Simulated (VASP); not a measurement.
## ZrS2: pressure against volume scale, fitted and tested on a withheld row

System: ZrS2, 1 Zr and 2 S in the cell, space group P-3m1. From the study “ZrS2 with r2SCAN: from relaxation to properties”.

Method: r2SCAN; plane waves and PAW (Zr_sv, S) (VASP 6.6.1). Settings shared by all rows: PAW datasets (Zr_sv, S), PAW release PBE 64, 6×6×3 k-mesh, ENCUT 400 eV, ISMEAR 0, SIGMA 0.05 eV. Semilocal functionals usually underestimate gaps. Spin-orbit coupling is left out; it would split some degenerate bands. The bonds form layers, and without a dispersion term the spacing between them, and what depends on it, is unreliable. No search among competing phases was made, and a listed structure need not be the one stable at ambient conditions. All values are for a static lattice at zero temperature.

Results; the value marked ? is withheld:

```
volume scale  pressure (GPa)
        0.94            6.54
        0.96            4.13
        0.98            1.95
           1           -0.02
        1.02               ?
        1.04           -3.41
        1.06           -4.87
```

Q: What pressure should the row at volume scale = 1.02 hold? Fit a suitable law to the other rows.

**Law.** The bulk modulus is B = −dP/d ln V, and it changes with volume, so the pressure is fitted as a parabola in u = ln(V/1). In symbols, P = c0 + c1 u + c2 u², with pressure in GPa.

**Fit.** Least squares on 6 rows gives c0 = -0.023683, c1 = -94.1493 and c2 = 190.992.

```
volume scale          u  computed     fit  computed − fit
        0.94  -0.061875      6.54   6.533           0.007
        0.96  -0.040822      4.13   4.138          -0.008
        0.98  -0.020203      1.95   1.956          -0.006
           1          0     -0.02  -0.024           0.004
        1.04   0.039221     -3.41  -3.422           0.012
        1.06   0.058269     -4.87  -4.861          -0.009
```

At V = 1, where u = 0, the slope gives B = −dP/d ln V = 94.1 GPa. The fit crosses zero pressure at u = -2.5e-4, V = 0.9997.

Shape and fractional positions are held, so this modulus can lie above that of a cell free to relax.

**Prediction.** At volume scale = 1.02, u = 0.019803, so the law predicts -1.813 GPa. The computed value is -1.80 GPa, 0.013 above the prediction (0.7 % of it). The row lies between fitted rows, so this is an interpolation. The miss is 1.6 times the rms residual of the fit, 0.008.

Measured cost of this study's runs, whether or not they are used above (VASP, SCF, r2SCAN, ZrS2, 3 atoms, k-mesh 6×6×3, cutoff 400 eV): 7 runs, 39 to 51 s each, on 2 MPI ranks of AMD EPYC 7R43 (Zen 3), shared host.

[Lines on the potential files, build, host, timing and source positions are cut from VASP's logs without a mark.]

[Logs are printed without paths, hosts, clocks, repeated set-up lines and the standing remarks that a program may print on its own settings, such as how far it seeks lower states.]

[Hosts, paths, dates, database ids (printed as entryN), source tags and the programs' standing remarks are cut or masked in the printed files.]

[A measured line is paired with the nearest computed mode of its activity, which favours agreement.]

[In band tables of VASP the shares of atoms and orbitals are scaled to a sum of 1 inside the atoms' spheres.]
